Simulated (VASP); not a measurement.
# Zn2SeS in VASP: reference runs

Reference runs on Zn2SeS: the cell as given.

Program: VASP 6.6.1. These are calculated values, not measurements. Logs are shortened: lines on timing, memory, paths and dates and some standing lists are left out, and cuts for length are marked.

## Step 1: The undisturbed slab

The cell holds a slab with vacuum, 8 atoms: a = 3.907 Å, b = 3.907 Å, c = 25.438 Å, α = 90.00°, β = 90.00°, γ = 120.00°.

## Step 2: Single point, PBE (the (0 0 1) slab of Zn2SeS, cut from the database cell, not relaxed)

INCAR reads:

```
ALGO     = Normal         # electronic algorithm
DIPOL    = 0.5 0.5 0.498
EDIFF    = 1E-7           # SCF threshold, eV
ENCUT    = 520            # plane-wave cutoff, eV
GGA      = PE             # functional
IDIPOL   = 3            
ISIF     = 2              # what is computed and relaxed
ISMEAR   = -1             # smearing method
LASPH    = T              # aspherical terms in the spheres
LCHARG   = F              # write CHGCAR
LDIPOL   = T            
LREAL    = F              # projectors in reciprocal space
LWAVE    = F              # write WAVECAR
NBANDS   = 46             # bands
NELM     = 80             # most SCF steps
PREC     = Accurate       # precision mode
SIGMA    = 0.05           # smearing width, eV
```

KPOINTS reads:

```
k-points
0
Gamma
  8 8 1
```

POSCAR reads:

```
Zn2SeS
1.0
    3.9074992688      0.0000000000      0.0000000000
   -1.9537496344      3.3839936320      0.0000000000
    0.0000000000      0.0000000000     25.4384165432
S Zn Se
2 4 2
Direct
    0.0000000000      0.0000000000      0.2948296718
    0.6666666667      0.3333333333      0.5457750538
    0.3333333333      0.6666666667      0.3232065103
    0.6666666667      0.3333333333      0.4542249462
    0.0000000000      0.0000000000      0.5741518923
    0.3333333334      0.6666666667      0.7051703282
    0.3333333333      0.6666666667      0.4196821237
    0.0000000000      0.0000000000      0.6706275057
```

Potentials or basis: VASP PAW PBE potentials, release 64 (S, Zn, Se).

Command:

```bash
cat potpaw_PBE.64/S/POTCAR potpaw_PBE.64/Zn/POTCAR potpaw_PBE.64/Se/POTCAR > POTCAR
mpirun -np 1 vasp_std > vasp.out
```

OUTCAR:

```text
EDIFF = 1E-7
   ENCUT = 520
   GGA = PE
   ISIF = 2
   ISMEAR = -1
   LASPH = T
   LREAL = F
   NELM = 80
   PREC = Accurate

 ion  position               nearest neighbor table
   1  0.000  0.000  0.295-   3 2.37   3 2.37   3 2.37
   2  0.667  0.333  0.546-   4 2.33   5 2.37   5 2.37   5 2.37
   3  0.333  0.667  0.323-   1 2.37   1 2.37   1 2.37   7 2.45
   4  0.667  0.333  0.454-   2 2.33   7 2.42   7 2.42   7 2.42
   5  0.000  0.000  0.574-   2 2.37   2 2.37   2 2.37   8 2.45
   6  0.333  0.667  0.705-   8 2.42   8 2.42   8 2.42
   7  0.333  0.667  0.420-   4 2.42   4 2.42   4 2.42   3 2.45
   8  0.000  0.000  0.671-   6 2.42   6 2.42   6 2.42   5 2.45

  LATTYP: Found a hexagonal cell.
 ALAT       =     3.9074992688
 C/A-ratio  =     6.5101526048

  Lattice vectors:

 A1 = (   3.9074992688,   0.0000000000,   0.0000000000)
 A2 = (  -1.9537496344,   3.3839936320,   0.0000000000)
 A3 = (   0.0000000000,   0.0000000000,  25.4384165432)

Analysis of symmetry for initial positions (statically):
=====================================================================
 Subroutine PRICEL returns:
 Original cell was already a primitive cell.

 Routine SETGRP: Setting up the symmetry group for a
 hexagonal supercell.

 Subroutine GETGRP returns: Found  6 space group operations
 (whereof  6 operations were pure point group operations)
 out of a pool of 24 trial point group operations.

The static configuration has the point symmetry C_3v.

Analysis of symmetry for dynamics (positions and initial velocities):
=====================================================================
 Subroutine PRICEL returns:
 Original cell was already a primitive cell.

 Routine SETGRP: Setting up the symmetry group for a
 hexagonal supercell.

 Subroutine GETGRP returns: Found  6 space group operations
 (whereof  6 operations were pure point group operations)
 out of a pool of 24 trial point group operations.

The dynamic configuration has the point symmetry C_3v.

 Subroutine INISYM returns: Found  6 space group operations
 (whereof  6 operations are pure point group operations),
 and found     1 'primitive' translations

----------------------------------------------------------------------------------------

                                     Primitive cell

  volume of cell :     336.3710

  direct lattice vectors                    reciprocal lattice vectors
     3.907499269  0.000000000  0.000000000     0.255918154  0.147754415  0.000000000
    -1.953749634  3.383993632  0.000000000     0.000000000  0.295508830  0.000000000
     0.000000000  0.000000000 25.438416543     0.000000000  0.000000000  0.039310623

  length of vectors
     3.907499269  3.907499269 25.438416543     0.295508830  0.295508830  0.039310623

  position of ions in fractional coordinates (direct lattice)
     0.000000000  0.000000000  0.294829672
     0.666666667  0.333333333  0.545775054
     0.333333333  0.666666667  0.323206510
     0.666666667  0.333333333  0.454224946
     0.000000000  0.000000000  0.574151892
     0.333333333  0.666666667  0.705170328
     0.333333333  0.666666667  0.419682124
     0.000000000  0.000000000  0.670627506

  ion indices of the primitive-cell ions
   primitive index   ion index
                 1           1
                 2           2
                 3           3
                 4           4
                 5           5
                 6           6
                 7           7
                 8           8

----------------------------------------------------------------------------------------

 KPOINTS: k-points

Automatic generation of k-mesh.
 Grid dimensions read from file:
 generate k-points for:    8    8    1

 Generating k-lattice:

  Cartesian coordinates                     Fractional coordinates (reciprocal lattice)
     0.031989769  0.018469302  0.000000000     0.125000000 -0.000000000  0.000000000
     0.000000000  0.036938604  0.000000000     0.000000000  0.125000000  0.000000000
     0.000000000  0.000000000  0.039310623     0.000000000  0.000000000  1.000000000

  Length of vectors
     0.036938604  0.036938604  0.039310623

  Shift w.r.t. Gamma in fractional coordinates (k-lattice)
     0.000000000  0.000000000  0.000000000

 Subroutine IBZKPT returns following result:
 ===========================================

 Found     10 irreducible k-points:

 Following reciprocal coordinates:
            Coordinates               Weight
  0.000000  0.000000  0.000000      1.000000
  0.125000  0.000000  0.000000      6.000000
  0.250000  0.000000  0.000000      6.000000
  0.375000  0.000000  0.000000      6.000000
  0.500000  0.000000  0.000000      3.000000
  0.125000  0.125000  0.000000      6.000000
  0.250000  0.125000  0.000000     12.000000
  0.375000  0.125000  0.000000     12.000000
  0.250000  0.250000  0.000000      6.000000
  0.375000  0.250000  0.000000      6.000000
   k-points           NKPTS =     10   k-points in BZ     NKDIM =     10   number of bands    NBANDS=     46
   number of dos      NEDOS =    301   number of ions     NIONS =      8
   total plane-waves  NPLWV = 172800
   dimension x,y,z NGX =    30 NGY =   30 NGZ =  192
   dimension x,y,z NGXF=    60 NGYF=   60 NGZF=  384
   ions per type =               2   4   2
   NGX,Y,Z   is equivalent  to a cutoff of  12.76, 12.76, 12.55 a.u.
   NGXF,Y,Z  is equivalent  to a cutoff of  25.53, 25.53, 25.10 a.u.
 SYSTEM =  unknown system
   PREC   = accura    normal or accurate (medium, high low for compatibility)
   ISTART =      0    job   : 0-new  1-cont  2-samecut
   ICHARG =      2    charge: 1-file 2-atom 10-const
   ISPIN  =      1    spin polarized calculation?
   LNONCOLLINEAR =      F non collinear calculations
   LSORBIT =      F    spin-orbit coupling
   LASPH  =      T    aspherical Exc in radial PAW
   ENCUT  =  520.0 eV  38.22 Ry    6.18 a.u.   7.27  7.27 47.30*2*pi/ulx,y,z
   NELM   =     80;   NELMIN=  2; NELMDL= -5     # of ELM steps
   EDIFF  = 0.1E-06   stopping-criterion for ELM
   LREAL  =      F    real-space projection
   EDIFFG = 0.1E-05   stopping-criterion for IOM
   NSW    =      0    number of steps for IOM
   IBRION =     -1    ionic relax: 0-MD 1-quasi-New 2-CG
   NFREE  =      0    steps in history (QN), initial steepest desc. (CG)
   ISIF   =      2    stress and relaxation
   ISYM   =      2    0-nonsym 1-usesym 2-fastsym
   POTIM  = 0.5000    time-step for ionic-motion
   TEBEG  =    0.0;   TEEND  =   0.0 temperature during run
   PSTRESS=    0.0 pullay stress
   NELECT =      72.0000    total number of electrons
   NUPDOWN=      -1.0000    fix difference up-down
   EMIN   =  10.00;   EMAX   =-10.00  energy-range for DOS
   EFERMI =   0.00;   METHOD = LEGACY
   ISMEAR =    -1;   SIGMA  =   0.05  broadening in eV -4-tet -1-fermi 0-gaus
   EFERMI_NEDOS =   21; number of points for ismear=-14 and -15
   IALGO  =     38    algorithm
   IMIX   =      4    mixing-type and parameters
     AMIX     =   0.40;   BMIX     =  1.00
     AMIX_MAG =   1.60;   BMIX_MAG =  1.00
  volume/ion in A,a.u.               =      42.05       283.74
  Fermi-wavevector in a.u.,A,eV,Ry     =   0.979293  1.850596 13.048199  0.959016
  Thomas-Fermi vector in A             =   2.110135
   LORBIT       =      0    0 simple, 1 ext, 2 COOP (PROOUT), +10 PAW based schemes
   GGA     = PE    functional components
   LHFCALC =     F    Hartree Fock is set to
   AEXX    =    0.0000 exact exchange contribution
   IVDW    =     0    specifies the selected vdW correction
   LEPSILON=     F    determine dielectric tensor
   LRPA    =     F    only Hartree local field effects (RPA)
 non-spin polarized calculation
  energy-cutoff  :      520.00
  volume of cell :      336.37
 maximum number of plane-waves:      9113
 NGX is ok and might be reduce to    30
   NGX = 15   NGY = 15   NGZ = 95

 dipolmoment           0.000000      0.000000      0.048494 electrons x Angstroem

 number of electron      71.9999949 magnetization

 dipolmoment           0.000000      0.000000     -0.285018 electrons x Angstroem

 Free energy of the ion-electron system (eV)
  ---------------------------------------------------
  ext. energy  EPLUGINS =         0.00000000
  ---------------------------------------------------
  free energy    TOTEN  =       -23.58633197 eV

  energy without entropy =      -23.54992479  energy(sigma->0) =      -23.56812838

 E-fermi :  -1.1373     XC(G=0):  -5.3486

 val. band max:       -1.1658045164   @ k =   0.0000   0.0000   0.0000
 cond. band min:      -1.1278200590   @ k =   0.1250   0.0000   0.0000
 fundamental gap:      0.0379844574
 Fermi energy:        -1.1373485780

 k-point     1 :       0.0000    0.0000    0.0000
  band No.  band energies     occupation
      1     -16.2147      2.00000
      2     -15.2546      2.00000
      3     -14.2658      2.00000
      4     -12.6986      2.00000
      5      -9.6795      2.00000
      6      -9.6795      2.00000
[... 38 lines left out ...]
     45       3.8625      0.00000
     46       3.8947      0.00000

 k-point     2 :       0.1250    0.0000    0.0000
  band No.  band energies     occupation
      1     -16.1284      2.00000
      2     -15.1790      2.00000
      3     -14.1852      2.00000
      4     -12.6229      2.00000
      5      -9.6764      2.00000
      6      -9.6612      2.00000
[... 38 lines left out ...]
     45       3.7377      0.00000
     46       3.9187      0.00000

 k-point     3 :       0.2500    0.0000    0.0000
  band No.  band energies     occupation
      1     -15.9056      2.00000
      2     -14.9872      2.00000
      3     -13.9786      2.00000
      4     -12.4307      2.00000
      5      -9.6580      2.00000
      6      -9.6202      2.00000
[... 332 lines left out ...]
     45       4.4874      0.00000
     46       4.5330      0.00000

 k-point    10 :       0.3750    0.2500    0.0000
  band No.  band energies     occupation
      1     -15.4719      2.00000
      2     -14.6309      2.00000
      3     -13.5819      2.00000
      4     -12.0715      2.00000
      5      -9.6156      2.00000
      6      -9.4639      2.00000
[... 38 lines left out ...]
     45       4.5079      0.00000
     46       5.2288      0.00000

------------------------ aborting loop because EDIFF is reached ----------------------------------------

 vacuum level on the upper side and lower side of the slab       (xc-potential included)        -2.067         1.899

  FORCE on cell =-STRESS in cart. coord.  units (eV):
  Direction    XX          YY          ZZ          XY          YZ          ZX
  --------------------------------------------------------------------------------------
  -------------------------------------------------------------------------------------
  Total        0.8446000      0.8446000      3.8059180      0.0000000      0.0000000     -0.0000000
  in kB        4.0229360      4.0229360     18.1280668      0.0000000      0.0000000     -0.0000000
  external PRESSURE =       8.7246463 kB  Pullay stress =       0.0000000 kB

 VOLUME and BASIS-vectors are now :
 -----------------------------------------------------------------------------
  energy-cutoff  :      520.00
  volume of cell :      336.37
      direct lattice vectors                 reciprocal lattice vectors
     3.907499269  0.000000000  0.000000000     0.255918154  0.147754415  0.000000000
    -1.953749634  3.383993632  0.000000000     0.000000000  0.295508830  0.000000000
     0.000000000  0.000000000 25.438416543     0.000000000  0.000000000  0.039310623

 POSITION                                       TOTAL-FORCE (eV/Angst)
 -----------------------------------------------------------------------------------
      0.00000      0.00000      7.50000        -0.000000      0.000000      0.250001
      1.95375      1.12800     13.88365        -0.000000      0.000000      0.630619
     -0.00000      2.25600      8.22186         0.000000     -0.000000     -0.848259
      1.95375      1.12800     11.55476        -0.000000      0.000000     -0.520228
      0.00000      0.00000     14.60551         0.000000      0.000000     -0.698103
      0.00000      2.25600     17.93842         0.000000     -0.000000     -0.228722
     -0.00000      2.25600     10.67605        -0.000000     -0.000000      0.572858
      0.00000      0.00000     17.05970         0.000000      0.000000      0.841833
 -----------------------------------------------------------------------------------
    total drift:                               -0.000002     -0.000001     -0.000672

  FREE ENERGIE OF THE ION-ELECTRON SYSTEM (eV)
  ---------------------------------------------------
  free  energy   TOTEN  =       -23.5863319678 eV

  energy  without entropy=      -23.5499247905  energy(sigma->0) =      -23.56812838

 vacuum level on the upper side and lower side of the slab         1.787         5.828
```

Wall time 5.8 min (1 thread of Intel Xeon 6975P-C (Granite Rapids), shared host); peak memory 0.48 GiB.

Results:

| Item | Value |
| --- | --- |
| Free energy | -23.5863 eV |
| Largest force | 0.848 eV/Å |
| Band gap on the k mesh | none (metal or under the smearing width) |

Forces on the atoms (eV/Å):
```
S    0.000  0.000  0.250
S    0.000  0.000  0.631
Zn   0.000  0.000 -0.848
Zn   0.000  0.000 -0.520
Zn   0.000  0.000 -0.698
Zn   0.000  0.000 -0.229
Se   0.000  0.000  0.573
Se   0.000  0.000  0.842
```
